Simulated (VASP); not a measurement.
# CaC2 (I4/mmm) in VASP: notebook

Runs on CaC2. Level: PBE. Tasks: single point.

All numbers are computed with VASP 6.6.1; they aren't measurements. Logs are shortened: lines on timing, memory, paths and dates and some standing lists are left out, and cuts for length are marked.

## (1) The crystal as given

Symmetry: I4/mmm, No. 139, tetragonal system. The conventional cell has a = 3.890 Å, b = 3.890 Å, c = 6.392 Å, α = 90.00°, β = 90.00°, γ = 90.00°. Around Ca (site symmetry 4/mmm) lie 10 C at 2.57 to 2.82 Å. Around C (site symmetry 4mm) lie 1 C at 1.26 Å.

The cell comes from a database or a generator and needn't be the stable form of this composition.

## (2) Single point, PBE

INCAR

```
  PREC = Accurate
  ENCUT = 520
  EDIFF = 1E-6
  ISMEAR = 0
  SIGMA = 0.02
  LREAL = False
  LASPH = True
  NELM = 100
  ALGO = Normal
  ISIF = 2
  LWAVE = False
  LCHARG = False
  GGA = PE
  NBANDS = 16
```

KPOINTS

```
Automatic mesh
0
Gamma
  10 10 10
```

POSCAR

```
CaC2
1.0
   -1.9447790079      1.9447790079      3.1957859057
    1.9447790079     -1.9447790079      3.1957859057
    1.9447790079      1.9447790079     -3.1957859057
Ca C
1 2
Direct
    0.0000000000      0.0000000000      0.0000000000
    0.5985939624      0.5985939624      0.0000000000
    0.4014060376      0.4014060376      0.0000000000
```

Potentials or basis: VASP PAW PBE potentials, release 64 (Ca_sv, C).

The run is started by

```sh
cat potpaw_PBE.64/Ca_sv/POTCAR potpaw_PBE.64/C/POTCAR > POTCAR
mpirun -np 1 vasp_std > vasp.out
```

OUTCAR:

```text
PREC = Accurate
   ENCUT = 520
   EDIFF = 1E-6
   ISMEAR = 0
   LREAL = False
   LASPH = True
   NELM = 100
   ISIF = 2
   GGA = PE

 ion  position               nearest neighbor table
   1  0.000  0.000  0.000-   2 2.57   3 2.57
   2  0.599  0.599  0.000-   3 1.26   1 2.57
   3  0.401  0.401  0.000-   2 1.26   1 2.57

  LATTYP: Found a body centered tetragonal cell.
 ALAT       =     3.8895580158
 C/A-ratio  =     1.6432642952

  Lattice vectors:

 A1 = (  -1.9447790079,   1.9447790079,   3.1957859057)
 A2 = (   1.9447790079,  -1.9447790079,   3.1957859057)
 A3 = (   1.9447790079,   1.9447790079,  -3.1957859057)

Analysis of symmetry for initial positions (statically):
=====================================================================
 Subroutine PRICEL returns:
 Original cell was already a primitive cell.

 Routine SETGRP: Setting up the symmetry group for a
 body centered tetragonal supercell.

 Subroutine GETGRP returns: Found 16 space group operations
 (whereof 16 operations were pure point group operations)
 out of a pool of 16 trial point group operations.

The static configuration has the point symmetry D_4h.

Analysis of symmetry for dynamics (positions and initial velocities):
=====================================================================
 Subroutine PRICEL returns:
 Original cell was already a primitive cell.

 Routine SETGRP: Setting up the symmetry group for a
 body centered tetragonal supercell.

 Subroutine GETGRP returns: Found 16 space group operations
 (whereof 16 operations were pure point group operations)
 out of a pool of 16 trial point group operations.

The dynamic configuration has the point symmetry D_4h.

 Subroutine INISYM returns: Found 16 space group operations
 (whereof 16 operations are pure point group operations),
 and found     1 'primitive' translations

----------------------------------------------------------------------------------------

                                     Primitive cell

  volume of cell :      48.3480

  direct lattice vectors                    reciprocal lattice vectors
    -1.944779008  1.944779008  3.195785906     0.000000000  0.257098620  0.156456038
     1.944779008 -1.944779008  3.195785906     0.257098620  0.000000000  0.156456038
     1.944779008  1.944779008 -3.195785906     0.257098620  0.257098620  0.000000000

  length of vectors
     4.216322845  4.216322845  4.216322845     0.300962111  0.300962111  0.363592356

  position of ions in fractional coordinates (direct lattice)
     0.000000000  0.000000000  0.000000000
     0.598593962  0.598593962  0.000000000
     0.401406038  0.401406038  0.000000000

  ion indices of the primitive-cell ions
   primitive index   ion index
                 1           1
                 2           2
                 3           3

----------------------------------------------------------------------------------------

 KPOINTS: Automatic mesh

Automatic generation of k-mesh.
 Grid dimensions read from file:
 generate k-points for:   10   10   10

 Generating k-lattice:

  Cartesian coordinates                     Fractional coordinates (reciprocal lattice)
     0.000000000  0.025709862  0.015645604     0.100000000  0.000000000 -0.000000000
     0.025709862  0.000000000  0.015645604     0.000000000  0.100000000 -0.000000000
     0.025709862  0.025709862  0.000000000     0.000000000  0.000000000  0.100000000

  Length of vectors
     0.030096211  0.030096211  0.036359236

  Shift w.r.t. Gamma in fractional coordinates (k-lattice)
     0.000000000  0.000000000  0.000000000

 Subroutine IBZKPT returns following result:
 ===========================================

 Found    102 irreducible k-points:

 Following reciprocal coordinates:
            Coordinates               Weight
  0.000000  0.000000  0.000000      1.000000
  0.100000  0.000000 -0.000000      8.000000
  0.200000  0.000000 -0.000000      8.000000
  0.300000  0.000000 -0.000000      8.000000
  0.400000  0.000000 -0.000000      8.000000
  0.500000  0.000000 -0.000000      4.000000
[... 16 lines left out ...]
  0.300000  0.300000 -0.000000      8.000000
  0.400000  0.300000  0.000000     16.000000
 [... further k-points ...]
   k-points           NKPTS =    102   k-points in BZ     NKDIM =    102   number of bands    NBANDS=     16
   number of dos      NEDOS =    301   number of ions     NIONS =      3
   total plane-waves  NPLWV =  32768
   dimension x,y,z NGX =    32 NGY =   32 NGZ =   32
   dimension x,y,z NGXF=    64 NGYF=   64 NGZF=   64
   ions per type =               1   2
   NGX,Y,Z   is equivalent  to a cutoff of  12.62, 12.62, 12.62 a.u.
   NGXF,Y,Z  is equivalent  to a cutoff of  25.23, 25.23, 25.23 a.u.
 SYSTEM =  unknown system
   PREC   = accura    normal or accurate (medium, high low for compatibility)
   ISTART =      0    job   : 0-new  1-cont  2-samecut
   ICHARG =      2    charge: 1-file 2-atom 10-const
   ISPIN  =      1    spin polarized calculation?
   LNONCOLLINEAR =      F non collinear calculations
   LSORBIT =      F    spin-orbit coupling
   LASPH  =      T    aspherical Exc in radial PAW
   ENCUT  =  520.0 eV  38.22 Ry    6.18 a.u.   7.84  7.84  7.84*2*pi/ulx,y,z
   NELM   =    100;   NELMIN=  2; NELMDL= -5     # of ELM steps
   EDIFF  = 0.1E-05   stopping-criterion for ELM
   LREAL  =      F    real-space projection
   EDIFFG = 0.1E-04   stopping-criterion for IOM
   NSW    =      0    number of steps for IOM
   IBRION =     -1    ionic relax: 0-MD 1-quasi-New 2-CG
   NFREE  =      0    steps in history (QN), initial steepest desc. (CG)
   ISIF   =      2    stress and relaxation
   ISYM   =      2    0-nonsym 1-usesym 2-fastsym
   POTIM  = 0.5000    time-step for ionic-motion
   TEBEG  =    0.0;   TEEND  =   0.0 temperature during run
   PSTRESS=    0.0 pullay stress
   NELECT =      18.0000    total number of electrons
   NUPDOWN=      -1.0000    fix difference up-down
   EMIN   =  10.00;   EMAX   =-10.00  energy-range for DOS
   EFERMI =   0.00;   METHOD = LEGACY
   ISMEAR =     0;   SIGMA  =   0.02  broadening in eV -4-tet -1-fermi 0-gaus
   EFERMI_NEDOS =   21; number of points for ismear=-14 and -15
   IALGO  =     38    algorithm
   IMIX   =      4    mixing-type and parameters
     AMIX     =   0.40;   BMIX     =  1.00
     AMIX_MAG =   1.60;   BMIX_MAG =  1.00
  volume/ion in A,a.u.               =      16.12       108.76
  Fermi-wavevector in a.u.,A,eV,Ry     =   1.177713  2.225556 18.871400  1.387009
  Thomas-Fermi vector in A             =   2.314055
   LORBIT       =      0    0 simple, 1 ext, 2 COOP (PROOUT), +10 PAW based schemes
   GGA     = PE    functional components
   LHFCALC =     F    Hartree Fock is set to
   AEXX    =    0.0000 exact exchange contribution
   IVDW    =     0    specifies the selected vdW correction
   LEPSILON=     F    determine dielectric tensor
   LRPA    =     F    only Hartree local field effects (RPA)
 non-spin polarized calculation
 Gauss-broadening in eV      SIGMA  =   0.02
  energy-cutoff  :      520.00
  volume of cell :       48.35
 maximum number of plane-waves:      1318
   NGX = 15   NGY = 15   NGZ = 15

 number of electron      18.0000001 magnetization

 Free energy of the ion-electron system (eV)
  ---------------------------------------------------
  ext. energy  EPLUGINS =         0.00000000
  ---------------------------------------------------
  free energy    TOTEN  =       -20.32733447 eV

  energy without entropy =      -20.32733447  energy(sigma->0) =      -20.32733447

 E-fermi :   1.6237     XC(G=0):  -9.3484

 val. band max:        1.3937471211   @ k =  -0.4000  -0.4000   0.4000
 cond. band min:       2.7510233501   @ k =   0.5000   0.5000  -0.0000
 fundamental gap:      1.3572762291
 Fermi energy:         1.6237077637

 k-point     1 :       0.0000    0.0000    0.0000
  band No.  band energies     occupation
      1     -37.5821      2.00000
      2     -18.5970      2.00000
      3     -18.5970      2.00000
      4     -18.4668      2.00000
      5     -11.3946      2.00000
      6      -1.2080      2.00000
[... 8 lines left out ...]
     15      10.6225      0.00000
     16      10.6225      0.00000

 k-point     2 :       0.1000    0.0000   -0.0000
  band No.  band energies     occupation
      1     -37.5812      2.00000
      2     -18.6104      2.00000
      3     -18.5968      2.00000
      4     -18.4708      2.00000
      5     -11.3540      2.00000
      6      -1.5582      2.00000
[... 8 lines left out ...]
     15      10.3685      0.00000
     16      10.4900      0.00000

 k-point     3 :       0.2000    0.0000   -0.0000
  band No.  band energies     occupation
      1     -37.5788      2.00000
      2     -18.6461      2.00000
      3     -18.5963      2.00000
      4     -18.4803      2.00000
      5     -11.2468      2.00000
      6      -2.0273      2.00000
[... 8 lines left out ...]
     15       9.7433      0.00000
     16      10.0846      0.00000

 k-point     4 :       0.3000    0.0000   -0.0000
  band No.  band energies     occupation
      1     -37.5757      2.00000
      2     -18.6907      2.00000
      3     -18.5956      2.00000
      4     -18.4906      2.00000
      5     -11.1118      2.00000
      6      -2.4404      2.00000
[... 8 lines left out ...]
     15       9.0304      0.00000
     16       9.4159      0.00000

 k-point     5 :       0.4000    0.0000   -0.0000
  band No.  band energies     occupation
      1     -37.5733      2.00000
      2     -18.7268      2.00000
      3     -18.5950      2.00000
      4     -18.4981      2.00000
      5     -11.0002      2.00000
      6      -2.7274      2.00000
[... 8 lines left out ...]
     15       8.9435      0.00000
     16       9.1261      0.00000

 k-point     6 :       0.5000    0.0000   -0.0000
  band No.  band energies     occupation
      1     -37.5724      2.00000
      2     -18.7406      2.00000
      3     -18.5948      2.00000
      4     -18.5009      2.00000
      5     -10.9570      2.00000
      6      -2.8308      2.00000
[... 8 lines left out ...]
     15       9.0864      0.00000
     16       9.3432      0.00000

 k-point     7 :       0.1000    0.1000   -0.0000
  band No.  band energies     occupation
      1     -37.5800      2.00000
      2     -18.6159      2.00000
      3     -18.6064      2.00000
      4     -18.4786      2.00000
      5     -11.3026      2.00000
      6      -1.9724      2.00000
[... 8 lines left out ...]
     15       9.8579      0.00000
     16      10.4311      0.00000

 k-point     8 :       0.2000    0.1000   -0.0000
  band No.  band energies     occupation
      1     -37.5774      2.00000
      2     -18.6490      2.00000
      3     -18.6089      2.00000
      4     -18.4886      2.00000
      5     -11.1977      2.00000
      6      -2.3448      2.00000
[... 8 lines left out ...]
     15       9.0749      0.00000
     16      10.1009      0.00000

 k-point     9 :       0.3000    0.1000   -0.0000
  band No.  band energies     occupation
      1     -37.5745      2.00000
      2     -18.6916      2.00000
      3     -18.6077      2.00000
      4     -18.4972      2.00000
      5     -11.0781      2.00000
      6      -2.6246      2.00000
[... 8 lines left out ...]
     15       8.9597      0.00000
     16       9.5184      0.00000
[... 172 lines left out ...]
 k-point    19 :       0.5000    0.2000   -0.0000
  band No.  band energies     occupation
      1     -37.5705      2.00000
      2     -18.7219      2.00000
      3     -18.6273      2.00000
      4     -18.5021      2.00000
      5     -10.9973      2.00000
      6      -2.4623      2.00000
[... 8 lines left out ...]
     15       9.1265      0.00000
     16       9.6339      0.00000

 k-point    20 :      -0.4000    0.2000    0.0000
  band No.  band energies     occupation
      1     -37.5718      2.00000
      2     -18.7087      2.00000
      3     -18.6255      2.00000
      4     -18.4942      2.00000
      5     -11.0466      2.00000
      6      -2.1698      2.00000
[... 8 lines left out ...]
     15       9.4651      0.00000
     16      10.2022      0.00000

 k-point    21 :      -0.3000    0.2000    0.0000
  band No.  band energies     occupation
      1     -37.5742      2.00000
      2     -18.6793      2.00000
      3     -18.6255      2.00000
      4     -18.4848      2.00000
      5     -11.1244      2.00000
      6      -1.7867      2.00000
[... 8 lines left out ...]
     15       9.3473      0.00000
     16      10.5962      0.00000

 k-point    22 :      -0.2000    0.2000    0.0000
  band No.  band energies     occupation
      1     -37.5768      2.00000
      2     -18.6499      2.00000
      3     -18.6220      2.00000
      4     -18.4778      2.00000
      5     -11.2013      2.00000
      6      -1.4143      2.00000
[... 8 lines left out ...]
     15       9.1262      0.00000
     16      10.7116      0.00000

 k-point    23 :       0.3000    0.3000   -0.0000
  band No.  band energies     occupation
      1     -37.5703      2.00000
      2     -18.6776      2.00000
      3     -18.6673      2.00000
      4     -18.5075      2.00000
      5     -11.0182      2.00000
      6      -2.5743      2.00000
[... 8 lines left out ...]
     15       9.1659      0.00000
     16       9.6477      0.00000

 k-point    24 :       0.4000    0.3000    0.0000
  band No.  band energies     occupation
      1     -37.5689      2.00000
      2     -18.6984      2.00000
      3     -18.6618      2.00000
      4     -18.5071      2.00000
      5     -11.0152      2.00000
      6      -2.3712      2.00000
[... 8 lines left out ...]
     15       9.3484      0.00000
     16       9.6985      0.00000

 [... further k-points ...]

------------------------ aborting loop because EDIFF is reached ----------------------------------------

  FORCE on cell =-STRESS in cart. coord.  units (eV):
  Direction    XX          YY          ZZ          XY          YZ          ZX
  --------------------------------------------------------------------------------------
  -------------------------------------------------------------------------------------
  Total        0.0573001      0.0573001      0.2105924      0.0000000      0.0000000      0.0000000
  in kB        1.8988372      1.8988372      6.9787103      0.0000000      0.0000000      0.0000000
  external PRESSURE =       3.5921282 kB  Pullay stress =       0.0000000 kB

 VOLUME and BASIS-vectors are now :
 -----------------------------------------------------------------------------
  energy-cutoff  :      520.00
  volume of cell :       48.35
      direct lattice vectors                 reciprocal lattice vectors
    -1.944779008  1.944779008  3.195785906     0.000000000  0.257098620  0.156456038
     1.944779008 -1.944779008  3.195785906     0.257098620  0.000000000  0.156456038
     1.944779008  1.944779008 -3.195785906     0.257098620  0.257098620  0.000000000

 POSITION                                       TOTAL-FORCE (eV/Angst)
 -----------------------------------------------------------------------------------
      0.00000      0.00000      0.00000         0.000000      0.000000      0.000000
      0.00000      0.00000      3.82596         0.000000      0.000000      0.105795
      0.00000      0.00000      2.56562        -0.000000     -0.000000     -0.105795
 -----------------------------------------------------------------------------------
    total drift:                               -0.000000     -0.000000      0.000000

  FREE ENERGIE OF THE ION-ELECTRON SYSTEM (eV)
  ---------------------------------------------------
  free  energy   TOTEN  =       -20.3273344679 eV

  energy  without entropy=      -20.3273344679  energy(sigma->0) =      -20.32733447
```

Wall time 50 s (1 thread of Intel Xeon Platinum 8488C (Sapphire Rapids), shared host); peak memory 0.22 GiB.

What came out:

| Property | Result |
| --- | --- |
| Free energy | -20.3273 eV |
| Pressure | 0.4 GPa |
| Largest force | 0.106 eV/Å |
| Band gap on the k mesh | 1.36 eV, indirect (least direct gap 2.39 eV) |

Forces in eV/Å, atoms in the order of the input:
```
Ca   0.000  0.000  0.000
C    0.000  0.000  0.106
C    0.000  0.000 -0.106
```

Stress tensor (GPa, compression positive):
```
0.19 0.00 0.00
0.00 0.19 0.00
0.00 0.00 0.70
```

A k mesh can miss the band edges. As with any semilocal functional, this PBE gap is likely too small.

## (3) Single point, PBE (Ca replaced by Ba, lengths x 1.071, strained and moved within the space group)

INCAR

```
ALGO = Normal
EDIFF = 1E-6
ENCUT = 520
GGA = PE
ISIF = 2
ISMEAR = 0
LASPH = True
LCHARG = False
LREAL = False
LWAVE = False
NBANDS = 16
NELM = 100
PREC = Accurate
SIGMA = 0.1
```

KPOINTS

```
k-points
0
Gamma
  6 6 6
```

POSCAR

```
BaC2
1.0
   -2.1213247751      2.1213247751      3.5117214651
    2.1213247751     -2.1213247751      3.5117214651
    2.1213247751      2.1213247751     -3.5117214651
Ba C
1 2
Direct
    0.0000000000      0.0000000000      0.0000000000
    0.5978927200      0.5978927200      0.0000000000
    0.4021072800      0.4021072800      0.0000000000
```

Potentials or basis: VASP PAW PBE potentials, release 64 (Ba_sv, C).

The run is started by

```sh
cat potpaw_PBE.64/Ba_sv/POTCAR potpaw_PBE.64/C/POTCAR > POTCAR
mpirun -np 1 vasp_std > vasp.out
```

It took 26 s on 1 thread of Intel Xeon Platinum 8259CL at 2.50GHz (Skylake/Cascade Lake), shared host; peak memory 0.21 GiB.

Results (log left out):

* Free energy: -19.5348 eV
* Pressure: -0.1 GPa
* Largest force: 6.439 eV/Å
* Band gap on the k mesh: 0.84 eV, indirect (least direct gap 1.41 eV)

Forces on the atoms (eV/Å):
```
Ba   0.000  0.000  0.000
C    0.000  0.000 -6.439
C    0.000  0.000  6.439
```

Stress tensor (GPa, compression positive):
```
  5.67   0.00   0.00
  0.00   5.67   0.00
  0.00   0.00 -11.59
```

Levels at points of the mesh, in eV from the valence-band top:
```
           k point  band 6  band 7  band 8  band 9  band 10  band 11  band 12  band 13
(0.00, 0.00, 0.00)   -3.17   -2.00   -0.59   -0.59     2.55     2.55     3.81     5.01
(0.50, 0.00, 0.00)   -4.27   -2.02   -1.64   -0.02     4.06     4.77     5.75     6.36
(0.50, 0.50, 0.00)   -3.22   -1.00   -0.97   -0.57     0.84     4.99     6.81     8.20
(0.50, 0.50, 0.50)   -3.37   -0.77   -0.77   -0.40     2.61     5.63     5.63     6.50
```

Caveat: spin-orbit coupling is left out, which moves the levels of the heavy elements; forces of over 1 eV/Å show positions far from the minimum, so gaps and moduli don't describe the material at rest. A k mesh can miss the band edges.

(Part 1 of 2 ends here.)
